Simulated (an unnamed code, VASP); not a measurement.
# Te2Pd (Merenskyite): VASP beside the unnamed code, part 2 of 2

Aim: how closely do two programs agree when they are given the same cell, functional and k mesh? The cell is taken from a series of runs on this material, whose earlier steps may have relaxed, scaled, displaced or heated it; both programs get it as it stands.

VASP 6.6.1 and the unnamed code.

So far: The structure; the unnamed code: relaxation of cell and atoms, PBEsol; VASP: relaxation of cell and atoms, PBEsol.

### 3. VASP: relaxation of cell and atoms, PBEsol (continued)

Level of this step: VASP Kohn-Sham DFT of a periodic cell, PBEsol, VASP PAW PBE potentials, recommended; plane waves and PAW (Te, Pd) (VASP).

Numbers of over 12 decimals in the logs are rounded to 6 here.

Parts of OUTCAR (step 3):

```text
 ion  position               nearest neighbor table
   1  0.333  0.667  0.266-   3 2.70   3 2.70   3 2.70   2 3.33   2 3.33   2 3.33   2 3.57   2 3.57
                             2 3.57
   2  0.667  0.333  0.734-   3 2.70   3 2.70   3 2.70   1 3.33   1 3.33   1 3.33   1 3.57   1 3.57
                             1 3.57
   3  0.000  0.000  0.000-   1 2.70   2 2.70   2 2.70   1 2.70   2 2.70   1 2.70

----------------------------------------------------------------------------------------

  volume of cell :      71.8572

  direct lattice vectors                    reciprocal lattice vectors
     4.038497304  0.000000000  0.000000000     0.247616855  0.142961658  0.000000000
    -2.019248652  3.497441258  0.000000000     0.000000000  0.285923315  0.000000000
     0.000000000  0.000000000  5.087449049     0.000000000  0.000000000  0.196562165

 Following reciprocal coordinates:
            Coordinates               Weight
  0.000000  0.000000  0.000000      1.000000
  0.111111 -0.000000  0.000000      6.000000
  0.222222 -0.000000  0.000000      6.000000
  0.333333  0.000000  0.000000      6.000000
  0.444444 -0.000000  0.000000      6.000000
  0.111111  0.111111  0.000000      6.000000
  0.222222  0.111111  0.000000     12.000000
  0.333333  0.111111  0.000000     12.000000
  0.444444  0.111111  0.000000      6.000000
  0.222222  0.222222  0.000000      6.000000
  0.333333  0.222222  0.000000     12.000000
  0.333333  0.333333  0.000000      2.000000
  0.000000  0.000000  0.166667      2.000000
  0.111111 -0.000000  0.166667      6.000000
  0.000000  0.111111  0.166667      6.000000
  0.222222 -0.000000  0.166667      6.000000
  0.000000  0.222222  0.166667      6.000000
  0.333333  0.000000  0.166667      6.000000
  0.000000  0.333333  0.166667      6.000000
  0.444444 -0.000000  0.166667      6.000000
  0.000000  0.444444  0.166667      6.000000
  0.111111  0.111111  0.166667     12.000000
[...]
band No.  band energies     occupation
      1      -3.1304      2.00000
      2      -3.1304      2.00000
      3       2.5406      2.00000
      4       3.3382      2.00000
      5       3.3382      2.00000
      6       4.4398      2.00000
      7       4.4398      2.00000
      8       5.0442      2.00000
      9       6.7046      2.00000
     10       6.7046      2.00000
     11       6.9260      2.00000
     12       7.9549      2.00000
     13       7.9549      2.00000
     14      12.0386      0.00000
     15      15.0125      0.00000

 k-point    13 :       0.0000    0.0000    0.1667
  band No.  band energies     occupation
      1      -5.1581      2.00000
      2      -2.2588      2.00000
      3       2.7312      2.00000
      4       3.2500      2.00000
      5       3.2500      2.00000
      6       4.9124      2.00000
      7       4.9124      2.00000
      8       6.0461      2.00000
      9       7.9155      2.00000
     10       7.9155      2.00000
     11       9.3837      0.00000
     12       9.3837      0.00000
     13       9.6358      0.00000
     14      11.4793      0.00000
     15      13.9024      0.00000

 k-point    14 :       0.1111   -0.0000    0.1667
  band No.  band energies     occupation
      1      -5.0369      2.00000
      2      -2.2815      2.00000
      3       2.6587      2.00000
      4       3.3525      2.00000
      5       3.4508      2.00000
      6       4.8337      2.00000
      7       4.8479      2.00000
      8       6.0019      2.00000
      9       7.2819      2.00000
     10       7.5653      2.00000
     11       7.9519      2.00000
     12      10.1321      0.00000
     13      10.1865      0.00000
     14      12.1679      0.00000
     15      14.0293      0.00000

 k-point    15 :       0.0000    0.1111    0.1667
  band No.  band energies     occupation
      1      -5.0390      2.00000
      2      -2.2708      2.00000
      3       2.6322      2.00000
      4       3.2669      2.00000
      5       3.5344      2.00000
      6       4.7708      2.00000
      7       4.8841      2.00000
      8       5.9368      2.00000
      9       6.8965      2.00000
     10       8.1377      1.99251
     11       8.8246      0.00000
     12       9.3621      0.00000
     13       9.7705      0.00000
     14      12.2351      0.00000
     15      13.4314      0.00000

 [... further k-points ...]

------------------------ aborting loop because EDIFF is reached ----------------------------------------

  FORCE on cell =-STRESS in cart. coord.  units (eV):
  Direction    XX          YY          ZZ          XY          YZ          ZX
  --------------------------------------------------------------------------------------
  augment    20.59611    20.59612    22.15736     0.00001    -0.00000     0.00000
  -------------------------------------------------------------------------------------
  Total       -0.0120365     -0.0120365     -0.0147935     -0.0000000     -0.0000000      0.0000000
  in kB       -0.2687779     -0.2687779     -0.3303422     -0.0000000     -0.0000000      0.0000000
  external PRESSURE =      -0.2892993 kB  Pullay stress =       0.0000000 kB

 VOLUME and BASIS-vectors are now :
 -----------------------------------------------------------------------------
  energy-cutoff  :      600.00
  volume of cell :       71.75
      direct lattice vectors                 reciprocal lattice vectors
     4.046174519  0.000000000 -0.000000000     0.247147026  0.142690402  0.000000000
    -2.023087259  3.504089921  0.000000000    -0.000000000  0.285380804 -0.000000000
    -0.000000000  0.000000000  5.060543265     0.000000000 -0.000000000  0.197607242

 POSITION                                       TOTAL-FORCE (eV/Angst)
 -----------------------------------------------------------------------------------
     -0.00000      2.33606      1.34479        -0.000000      0.000000      0.001822
      2.02309      1.16803      3.71576         0.000000     -0.000000     -0.001822
     -0.00000      0.00000      0.00000         0.000000     -0.000000      0.000000
 -----------------------------------------------------------------------------------
    total drift:                                0.000000     -0.000000     -0.000000

  FREE ENERGIE OF THE ION-ELECTRON SYSTEM (eV)
  ---------------------------------------------------
  free  energy   TOTEN  =       -14.1349573346 eV

  energy  without entropy=      -14.1301243572  energy(sigma->0) =      -14.13254085

 reached required accuracy - stopping structural energy minimisation

[... 9 further parts left out ...]
```

### 4. Side by side

Known differences besides the potentials themselves: the data sets hold 50 valence electrons in the unnamed code (on its PAW soft_1 files) and 22 in VASP; the cutoff is 420 eV in the unnamed code and 600 eV in VASP; the unnamed code makes its cores anew for this functional, VASP keeps those of its PBE data sets; the unnamed code adds a Pulay correction to the stress that steers its cell, VASP none. Total energies have different zeros and are not compared.

Both answers:

```
                                         quantity  unnamed  VASP  difference
                                      volume (Å³)   71.80  71.75     +0.07 %
edge a after relaxation, in the typed setting (Å)   4.047  4.046     +0.02 %
edge c after relaxation, in the typed setting (Å)   5.062  5.061     +0.03 %
```

### 5. What came out

```
difference in volume (relaxation of cell and atoms, PBEsol) : 0.069 %
```

In words: The difference in volume is 0.069 % (relaxation of cell and atoms, PBEsol), within the 1.2 % picked in this series as the mark of a large difference, as far as the stopping tolerances let one tell. The data sets hold unlike numbers of valence electrons (50 in the unnamed code and 22 in VASP), so part of the differences may come from the potentials. Such differences can come from data sets, numerical settings and the points named under the comparisons, not from the functional's error against experiment.

Run times and hardware (cell relaxation, PBEsol, Te2Pd, 3 atoms, k-mesh 9×9×6), on shared hosts:

| program | cutoff | hardware | wall time |
| --- | --- | --- | --- |
| VASP | 600 eV | 1 MPI rank of an x86-64 processor (model not recorded) | not given |
| unnamed code | 420 eV | 4 threads of Arm Neoverse V2 | 11 s |

[Lines on the potential files, build, host, timing and source positions are cut from VASP's logs without a mark.]

[Logs are printed without paths, hosts, clocks, repeated set-up lines and the standing remarks that a program may print on its own settings, such as how far it seeks lower states.]

[Hosts, paths, dates, database ids (printed as entryN), source tags and the programs' standing remarks are cut or masked in the printed files.]

[VASP runs that did not converge can be left out without a line of their own.]
